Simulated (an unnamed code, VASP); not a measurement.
# Al38P12O87 (glassy 76Al2O3-24P2O5 (mol %)): VASP beside the unnamed code

Aim: how closely do two programs agree when they are given the same cell, functional and k mesh? Of the first pair: The structure shown is the start of the unnamed-code relaxation below; VASP solves that cell, so the two are compared at the walk's first step.

Program: the unnamed code. Level of theory: plane waves, with VASP 6.6.1 beside it; PBE. Results are calculated unless marked as measured.

### 1. Set-up

The cell holds 137 atoms: 38 Al, 12 P and 87 O. Cell: a = 11.833 Å, b = 11.617 Å, c = 11.787 Å, α = 89.3°, β = 92.1°, γ = 87.8°. As first built, before any earlier steps moved the atoms or strained the cell (in the runner's words): 137 atoms (38 Al, 12 P, 87 O) placed at random at 2.77 g/cm^3, melted at 4000 K for 10 ps at fixed volume with the Morse and Coulomb pair potential with partial charges (Pedone, Malavasi, Menziani, Cormack and Segre, J. Phys. Chem. B 110, 11780 (2006)). Quenched from 4000 K to 300 K at 50 K/ps and fixed volume, held 10 ps at zero pressure.

### 2. The unnamed code: relaxation, PBE

The unnamed code runs on its default PAW (the set named soft_2) files.

The two programs are compared at the cell with which this relaxation starts, whose forces are those of its first step.

File input.yaml:

```yaml
crystal:
  lattice:
    - [11.82887, 0.22793, -0.2151]
    - [0.22793, 11.61415, 0.07835]
    - [-0.2151, 0.07835, 11.7846]
  atoms:
    - { symbol: Al, position: [0.72626, 0.14841, 0.40137] }
    - { symbol: Al, position: [0.88019, 0.00864, 0.57258] }
    - { symbol: Al, position: [0.09634, 0.40576, 0.3327] }
    - { symbol: Al, position: [0.61396, 0.32782, 0.55598] }
    - { symbol: Al, position: [0.82433, 0.48694, 0.57993] }
    - { symbol: Al, position: [0.11443, 0.06057, 0.1558] }
    - { symbol: Al, position: [0.09727, 0.04919, 0.71199] }
    - { symbol: Al, position: [0.12981, 0.21858, 0.52571] }
    - { symbol: Al, position: [0.90745, 0.44227, 0.01808] }
    - { symbol: Al, position: [0.55118, 0.98639, 0.92373] }
    - { symbol: Al, position: [0.27833, 0.86097, 0.26396] }
    - { symbol: Al, position: [0.50644, 0.21811, 0.32533] }
    - { symbol: Al, position: [0.87721, 0.69654, 0.1521] }
    - { symbol: Al, position: [0.01288, 0.85898, 0.022] }
    - { symbol: Al, position: [0.32588, 0.07883, 0.60221] }
    - { symbol: Al, position: [0.50538, 0.4316, 0.78185] }
    - { symbol: Al, position: [0.30981, 0.11628, 0.33261] }
    - { symbol: Al, position: [0.70602, 0.87541, 0.42997] }
    - { symbol: Al, position: [0.36716, 0.2144, 0.94302] }
    - { symbol: Al, position: [0.13428, 0.27042, 0.86088] }
    - { symbol: Al, position: [0.34461, 0.73095, 0.61972] }
    - { symbol: Al, position: [0.88686, 0.66357, 0.88022] }
    - { symbol: Al, position: [0.19524, 0.0119, 0.9264] }
    - { symbol: Al, position: [0.14592, 0.31945, 0.09437] }
    - { symbol: Al, position: [0.4922, 0.18907, 0.75138] }
    - { symbol: Al, position: [0.73538, 0.86808, 0.73818] }
    - { symbol: Al, position: [0.80807, 0.01864, 0.95784] }
    - { symbol: Al, position: [0.99301, 0.86308, 0.79437] }
    - { symbol: Al, position: [0.8839, 0.26184, 0.61538] }
    - { symbol: Al, position: [0.08899, 0.58638, 0.96579] }
[... 101 atom lines left out ...]
    - { symbol: O, position: [0.69432, 0.96368, 0.86623] }
    - { symbol: O, position: [0.50041, 0.12688, 0.88607] }
    - { symbol: O, position: [0.93607, 0.82788, 0.13631] }
    - { symbol: O, position: [0.09564, 0.57189, 0.62257] }
    - { symbol: O, position: [0.20297, 0.58205, 0.87261] }
    - { symbol: O, position: [0.82778, 0.37931, 0.90647] }
kpoints:
  mp_grid: { grid: [1, 1, 1] }
hamiltonian:
  xc: pbe
scf:
  occupations: { method: fixed }
output:
  forces: true
  eigenvalues: true
  stress: true
relax:
  f_tol: 0.05
  max_steps: 70
```

On the command line:

```console
dft run input.yaml --threads 4 --pin off --max-ram 8192MiB --backend cpu --events-out ev --progress --plain --runs-dir out
```

Numbers of over 12 decimals in the logs are rounded to 6 here.

The log of the run:

```text
Warning: output.stress: scf.convergence.dr2_threshold = 1e-7 eV (the SCF's general default) is looser than the 1.08e-8 eV advised for a printed stress (1e-10 eV for each atom of the cell: 137, of which 108 are counted). What an SCF threshold leaves in a stress goes as its square root, and in the free energy as the threshold itself, and one threshold admits the most on a small cell: [figures from the program's tests c [...]
Engine: dft, x86_64-unknown-linux-gnu
Pseudopotentials: kind: paw
Pseudopotential: Al, paw, valence charge 3, recommended cutoff 420 eV (normal), Al.paw
Pseudopotential: P, paw, valence charge 5, recommended cutoff 420 eV (normal), P.paw
Pseudopotential: O, paw, valence charge 6, recommended cutoff 420 eV (normal), O.paw
Functional definition: PBE
  parameter kappa = 0.804
  parameter beta = 0.066725
  exchange = pbe_x(kappa = kappa, mu = beta*pi^2/3)
  correlation = pbe_c(beta = beta)
Crystal: 137 atoms, lattice volume = 1617.765 Å³
Basis set: ecut = 420 eV, 31647 PW (Γ), exchange–correlation on 160×160×160 points (8 copies of the dense FFT grid, shifted against one another)
Bands: 485, of which v1, the nominal top of the filled ones, is band 348 counted from 1 (347 counted from 0)
Symmetry: 1 space group operations
Space group: P1 (ITA 1), of the structure as read, at distance tolerance 1.2e-4 Å
k-points: 1
Non-local potential: Al, projectors of the file, l = 0: 2, l = 1: 2, l = 2: 1
Non-local potential: P, projectors of the file, l = 0: 2, l = 1: 2, l = 2: 2
Non-local potential: O, projectors of the file, l = 0: 2, l = 1: 2, l = 2: 1
PAW form: soft (Blöchl's): semilocal exchange-correlation on the pseudo side does not see the compensation charge
PAW one-centre angular grid: Al, 110 points (default); XC on 64 Gauss nodes
PAW one-centre angular grid: P, 110 points (default); XC on 64 Gauss nodes
PAW one-centre angular grid: O, 110 points (default); XC on 64 Gauss nodes
Initial density: superposition of atomic densities (neutral atoms: chi_scale 0, normalization atom), corrected by the library's trained network
Initial wavefunctions: pseudopotential atomic-orbital guess
Functional: x = pbe(κ = 0.804, μ = 0.219515), c = pbe(β = 0.066725)
SCF iter   1: F=—  HF=-79008.577546 eV  |F-HF|=—  |Δ(HF+E_count)|=         —  Δρ=2.31e-3  dr2=1.38e-1  ethr=1.77e-3  ⟨swp⟩=5.0  Hψ=1929  notcnv=0  defer=133
preconditioner: auto → Resta (q_TF=auto, 2.371 Å⁻¹)  ε∞=3.2  [insulator: Δε(μ)=4.032 eV  Ē_g=16.314 eV  n_scr=364 (ndim 8)  ℏωp=24.4 eV  f_vac=0.094  ε∞_Penn≈3.2]
SCF iter   2: F=—  HF=-79008.573618 eV  |F-HF|=—  |Δ(HF+E_count)|=   3.93e-3  Δρ=1.22e-3  dr2=3.46e-2  ethr=1.98e-5  ⟨swp⟩=3.0  Hψ=823  notcnv=0  defer=135
SCF iter   3: F=—  HF=-79008.576159 eV  |F-HF|=—  |Δ(HF+E_count)|=   2.54e-3  Δρ=5.36e-4  dr2=8.14e-3  ethr=4.97e-6  ⟨swp⟩=3.0  Hψ=616  notcnv=0  defer=135
SCF iter   4: F=—  HF=-79008.575213 eV  |F-HF|=—  |Δ(HF+E_count)|=   9.46e-4  Δρ=1.83e-4  dr2=6.34e-4  ethr=1.17e-6  ⟨swp⟩=3.0  Hψ=621  notcnv=0  defer=135
SCF iter   5: F=—  HF=-79008.575274 eV  |F-HF|=—  |Δ(HF+E_count)|=   6.12e-5  Δρ=1.27e-4  dr2=2.09e-4  ethr=9.12e-8  ⟨swp⟩=3.0  Hψ=697  notcnv=0  defer=135
SCF iter   6: F=-79008.575246 eV  HF=-79008.575245 eV  |F-HF|=1.16e-6  |Δ(HF+E_count)|=   2.96e-5  Δρ=3.00e-5  dr2=1.35e-5  ethr=8.98e-9  ⟨swp⟩=19.0  Hψ=4208  notcnv=0
SCF 1 converged in 6 iterations: F = -79008.575246 eV  dr2 = 1.35e-5
  greatest PAW one-centre occupation: 0.870 electrons in one spin orbital (limit 2), on the O atom at site 87 (counted from 0), in its partial waves of l = 0
relax step   1: F+E_penalty+E_count = -79008.57524599 eV  Δ(F+E_penalty+E_count) = +0.000e0 eV  max|allowed force component| = 5.875e-1 eV/Å  Δτ_max = 0.0000 Å  (6 SCF iters, dr2 threshold 6.25e-5 eV, accepted)
Initial density: handed on by an earlier stage of this run
Initial wavefunctions: those handed on with the density
iter 1 solved again at ethr=1.31e-5 eV; its pass at ethr=3.10e-3 eV (dr2=9.13e-2 eV) is discarded
[...]
- { symbol: Al, position: [0.860843, -0.039570, 0.225296] }
    - { symbol: Al, position: [0.283361, 0.339191, 0.682793] }
    - { symbol: Al, position: [0.043945, 0.478550, 0.723815] }
    - { symbol: Al, position: [0.408387, 0.021723, 0.121181] }
    - { symbol: Al, position: [0.599246, 0.463700, 0.233920] }
    - { symbol: Al, position: [0.343058, 0.392487, 0.294497] }
    - { symbol: Al, position: [0.653032, 0.110300, 0.129459] }
    - { symbol: Al, position: [0.432992, 0.791007, 0.031137] }
    - { symbol: P, position: [0.211424, 0.602916, 0.216848] }
    - { symbol: P, position: [0.097296, 0.697921, 0.596166] }
    - { symbol: P, position: [0.909871, 0.674717, 0.421080] }
    - { symbol: P, position: [0.674209, 0.627329, 0.744431] }
    - { symbol: P, position: [0.622680, 0.711498, 0.220347] }
    - { symbol: P, position: [0.078296, 0.989680, 0.388670] }
    - { symbol: P, position: [0.566226, 0.341821, 0.019454] }
    - { symbol: P, position: [0.858101, 0.258829, 0.861083] }
    - { symbol: P, position: [0.844496, 0.353043, 0.255364] }
    - { symbol: P, position: [0.443456, 0.913743, 0.466288] }
    - { symbol: P, position: [0.419553, 0.501992, 0.521196] }
    - { symbol: P, position: [0.324281, 0.615342, 0.870697] }
    - { symbol: O, position: [0.570909, 0.606440, 0.278684] }
    - { symbol: O, position: [0.639928, 0.811114, 0.302071] }
    - { symbol: O, position: [0.375008, 0.283620, 0.795465] }
    - { symbol: O, position: [0.813305, 0.759895, 0.443043] }
    - { symbol: O, position: [0.054144, 0.431458, 0.027274] }
    - { symbol: O, position: [0.854491, 0.789963, 0.793893] }
    - { symbol: O, position: [0.552758, 0.016444, 0.070880] }
    - { symbol: O, position: [0.00640685, 0.013513, 0.265214] }
    - { symbol: O, position: [0.737886, 0.668206, 0.176066] }
    - { symbol: O, position: [0.814572, 0.164547, 0.937407] }
    - { symbol: O, position: [0.355927, 0.675521, 0.982010] }
    - { symbol: O, position: [0.990935, 0.964659, 0.474563] }
    - { symbol: O, position: [0.199248, 0.011795, 0.618993] }
    - { symbol: O, position: [0.130849, 0.923381, 0.830969] }
    - { symbol: O, position: [0.435939, 0.105227, 0.242940] }
    - { symbol: O, position: [0.243150, 0.029099, 0.233403] }
    - { symbol: O, position: [0.425622, 0.630870, 0.543159] }
    - { symbol: O, position: [0.736470, 0.421538, 0.290577] }
    - { symbol: O, position: [0.952054, 0.417240, 0.287267] }
    - { symbol: O, position: [0.376549, 0.446551, 0.636928] }
    - { symbol: O, position: [0.155446, 0.372340, 0.751800] }
    - { symbol: O, position: [0.984053, 0.550296, 0.841007] }
    - { symbol: O, position: [0.043422, 0.763013, 0.690340] }
    - { symbol: O, position: [0.844735, 0.348597, 0.124633] }
[...]
- { symbol: O, position: [0.581115, 0.364721, 0.893016] }
    - { symbol: O, position: [0.573968, 0.549937, 0.734524] }
    - { symbol: O, position: [0.690293, 0.962311, 0.858633] }
    - { symbol: O, position: [0.500537, 0.131670, 0.886471] }
    - { symbol: O, position: [0.917288, 0.834382, 0.145133] }
    - { symbol: O, position: [0.102594, 0.567838, 0.621083] }
    - { symbol: O, position: [0.199309, 0.582773, 0.877122] }
    - { symbol: O, position: [0.825339, 0.380140, 0.903193] }
```

Run time: 4.2 min. Hardware: 4 threads of Intel Xeon Platinum 8488C (Sapphire Rapids), shared host; peak memory 2.4 GiB.

The column dr2 measures how far the density is from self-consistency, as an energy; F and HF (Harris–Foulkes) agree once it is small.

### 3. VASP: single point, PBE, start cell, pair 1

The same cell, functional and mesh now go to VASP, with its own data sets.

Lines of VASP's logs that name or quote its potential files are left out.

File INCAR:

```
SYSTEM = Al38P12O87
PREC = Accurate
ENCUT = 520
EDIFF = 1E-06
NELM = 120
ISMEAR = 0
SIGMA = 0.01
LREAL = Auto
ALGO = Normal
GGA = PE
NBANDS = 443
LORBIT = 11
LWAVE = .FALSE.
LCHARG = .FALSE.
ISIF = 2
LASPH = .TRUE.
GGA_COMPAT = .FALSE.
EFERMI = MIDGAP
```

File POSCAR:

```
Al38P12O87
1.0
   11.8288700000      0.2279300000     -0.2151000000
    0.2279300000     11.6141500000      0.0783500000
   -0.2151000000      0.0783500000     11.7846000000
Al P O
38 12 87
Direct
    0.7262577463      0.1484066157      0.4013704651
    0.8801934359      0.0086373682      0.5725822574
    0.0963387426      0.4057614635      0.3326995446
    0.6139614269      0.3278241539      0.5559779781
    0.8243268751      0.4869382211      0.5799315294
    0.1144324486      0.0605735501      0.1558023592
    0.0972734863      0.0491938160      0.7119859131
    0.1298060990      0.2185802515      0.5257111424
    0.9074478590      0.4422664602      0.0180778692
    0.5511824841      0.9863911536      0.9237289009
    0.2783306378      0.8609737698      0.2639641248
    0.5064358339      0.2181114185      0.3253267246
    0.8772058086      0.6965418571      0.1520979002
    0.0128790557      0.8589815634      0.0220006686
    0.3258779598      0.0788296497      0.6022113645
    0.5053823166      0.4315985453      0.7818502105
    0.3098131320      0.1162826900      0.3326061178
    0.7060228565      0.8754139026      0.4299659587
    0.3671589643      0.2143960666      0.9430169850
    0.1342763069      0.2704239795      0.8608773412
    0.3446141299      0.7309529335      0.6197203415
    0.8868631242      0.6635691662      0.8802228004
    0.1952389631      0.0119006278      0.9264008525
    0.1459215866      0.3194504890      0.0943739107
    0.4921965342      0.1890661580      0.7513838519
    0.7353805141      0.8680831787      0.7381808489
    0.8080723717      0.0186384139      0.9578395573
    0.9930067891      0.8630786413      0.7943734661
    0.8839041926      0.2618372121      0.6153804835
    0.0889929571      0.5863835510      0.9657857911
[... 101 atom lines left out ...]
    0.6943160997      0.9636758277      0.8662273978
    0.5004090761      0.1268812669      0.8860713851
    0.9360675420      0.8278834071      0.1363120906
    0.0956358674      0.5718905981      0.6225721405
    0.2029722735      0.5820458287      0.8726096809
    0.8277818506      0.3793133452      0.9064657838
```

File KPOINTS:

```
Automatic mesh
0
Gamma
1 1 1
0 0 0
```

Potentials, in the order of the species: Al, P and O (PBE family, release 64).

On the command line:

```console
export OMP_NUM_THREADS=3
mpirun -np 1 vasp_gam
```

The log of the run:

```text
[banner, memory and clock lines left out]
running    1 mpi-ranks, on    1 nodes
[...]
Offloading initialized ...    1 GPUs detected
[...]
LDA part: xc-table for (Slater+PW92), standard interpolation
 POSCAR, INCAR and KPOINTS ok, starting setup
[...]
entering main loop
       N       E                     dE             d eps       ncg     rms          rms(c)
DAV:   1     0.624564010947E+04    0.62456E+04   -0.41464E+05   902   0.155E+03
DAV:   2    -0.606344357043E+03   -0.68520E+04   -0.66416E+04  1073   0.375E+02
DAV:   3    -0.114211742940E+04   -0.53577E+03   -0.53195E+03  1044   0.111E+02
DAV:   4    -0.115272940662E+04   -0.10612E+02   -0.10567E+02  1068   0.170E+01
[...]
DAV:  17    -0.100535719384E+04    0.19112E-04   -0.25637E-04  1052   0.398E-02    0.267E-02
DAV:  18    -0.100535718726E+04    0.65773E-05   -0.67669E-05  1036   0.185E-02    0.117E-02
DAV:  19    -0.100535718761E+04   -0.35297E-06   -0.82448E-06  1044   0.540E-03
   1 F= -.10053572E+04 E0= -.10053572E+04  d E =0.000000E+00
```

Hardware: 1 × NVIDIA H100 80GB HBM3 (shared with other runs) with 1 MPI rank × 3 threads of AMD EPYC 7R13 (Zen 3), shared host.

OUTCAR, selected parts (step 3):

```text
  Total       52.2416452     52.8678083     51.1526334      2.0566657      0.2129867      0.6188035
  in kB       51.7382740     52.3584037     50.6597553      2.0368488      0.2109345      0.6128411
  external PRESSURE =      51.5854777 kB  Pullay stress =       0.0000000 kB

 POSITION                                       TOTAL-FORCE (eV/Angst)
[...]
0.44790      9.02360      8.00240        -0.238042      0.276303      0.346670
     10.19160      4.25540      1.29280        -0.022320     -0.038045     -0.401833
      7.12200      5.30240      0.96690         0.116308      0.475529      0.019217
      3.97620      5.60710      5.00330        -0.405346     -0.043159     -0.293736
      8.97170      7.15520      7.55370         0.186691      0.091154     -0.222936
      1.33370      4.13520      5.48470         0.006824      0.246163      0.253234
      7.04320      2.68850      5.28640        -0.170791     -0.130673      0.085759
     11.60140      3.28450     10.03200         0.212685     -0.033852      0.027051
     11.02940      5.00010      7.48110         0.101183     -0.146870      0.058707
      4.88720     10.10530      6.76540        -0.048200     -0.032302      0.404468
      9.67620      1.94170      6.01870        -0.019165      0.103874     -0.032674
      2.58460      3.50960     11.46200         0.201729      0.109059      0.105789
      9.33630     11.79010      4.20600         0.017211     -0.121967      0.054778
      7.56830      8.98210      8.47470        -0.351002      0.333790     -0.093953
[...]
-----------------------------------------------------------------------------------
    total drift:                               -0.027061     -0.014448      0.022865

  FREE ENERGIE OF THE ION-ELECTRON SYSTEM (eV)
  ---------------------------------------------------
  free  energy   TOTEN  =     -1005.3571876132 eV

  energy  without entropy=    -1005.3571876132  energy(sigma->0) =    -1005.35718761

[... 3 further parts left out ...]
[key lines of the parts left out:]
E-fermi :   4.7476
```

The run ends at a pressure of 5.16 GPa, with forces up to 0.62 eV/Å.

### 4. Differences

Known differences besides the potentials themselves: fixed occupations in the unnamed code, narrow Gaussian smearing in VASP; the cutoff is 420 eV in the unnamed code and 520 eV in VASP (PREC = Accurate, projectors in real space). Total energies have different zeros and are not compared.

Forces on 10 of the 137 atoms, those with the largest forces and the largest differences (eV/Å; atoms numbered as in POSCAR):

```tsv
atom	unnamed code x, y, z	VASP x, y, z
O60	-0.192, -0.223, 0.378	-0.142, -0.133, 0.279
O62	-0.421, -0.158, 0.401	-0.346, -0.110, 0.327
O73	-0.298, 0.343, 0.424	-0.238, 0.276, 0.347
O75	0.139, 0.570, 0.058	0.116, 0.476, 0.019
O76	-0.493, -0.050, -0.362	-0.405, -0.043, -0.294
O88	0.388, -0.588, -0.019	0.352, -0.503, -0.035
O95	0.516, -0.215, -0.207	0.449, -0.188, -0.192
O108	0.102, 0.325, 0.232	0.064, 0.214, 0.163
O115	-0.041, -0.508, 0.033	-0.019, -0.374, 0.010
O137	-0.330, 0.503, 0.005	-0.287, 0.417, -0.018
```

The forces differ by 41 meV/Å r.m.s., which is 24.7 % of the r.m.s. force of 0.164 eV/Å (both taken over all components).

### 5. The unnamed code: relaxation, PBE

This run makes the geometry at which the two programs are then compared.

The structure compared here is the end of the unnamed-code relaxation.

This is the run of step 2 again, met here at its other cell.

(Continued in part 2 of 2.)

[Lines on the potential files, build, host, timing and source positions are cut from VASP's logs without a mark.]

[Logs are printed without paths, hosts, clocks, repeated set-up lines and the standing remarks that a program may print on its own settings, such as how far it seeks lower states.]

[Hosts, paths, dates, database ids (printed as entryN), source tags and the programs' standing remarks are cut or masked in the printed files.]

[VASP runs that did not converge can be left out without a line of their own.]
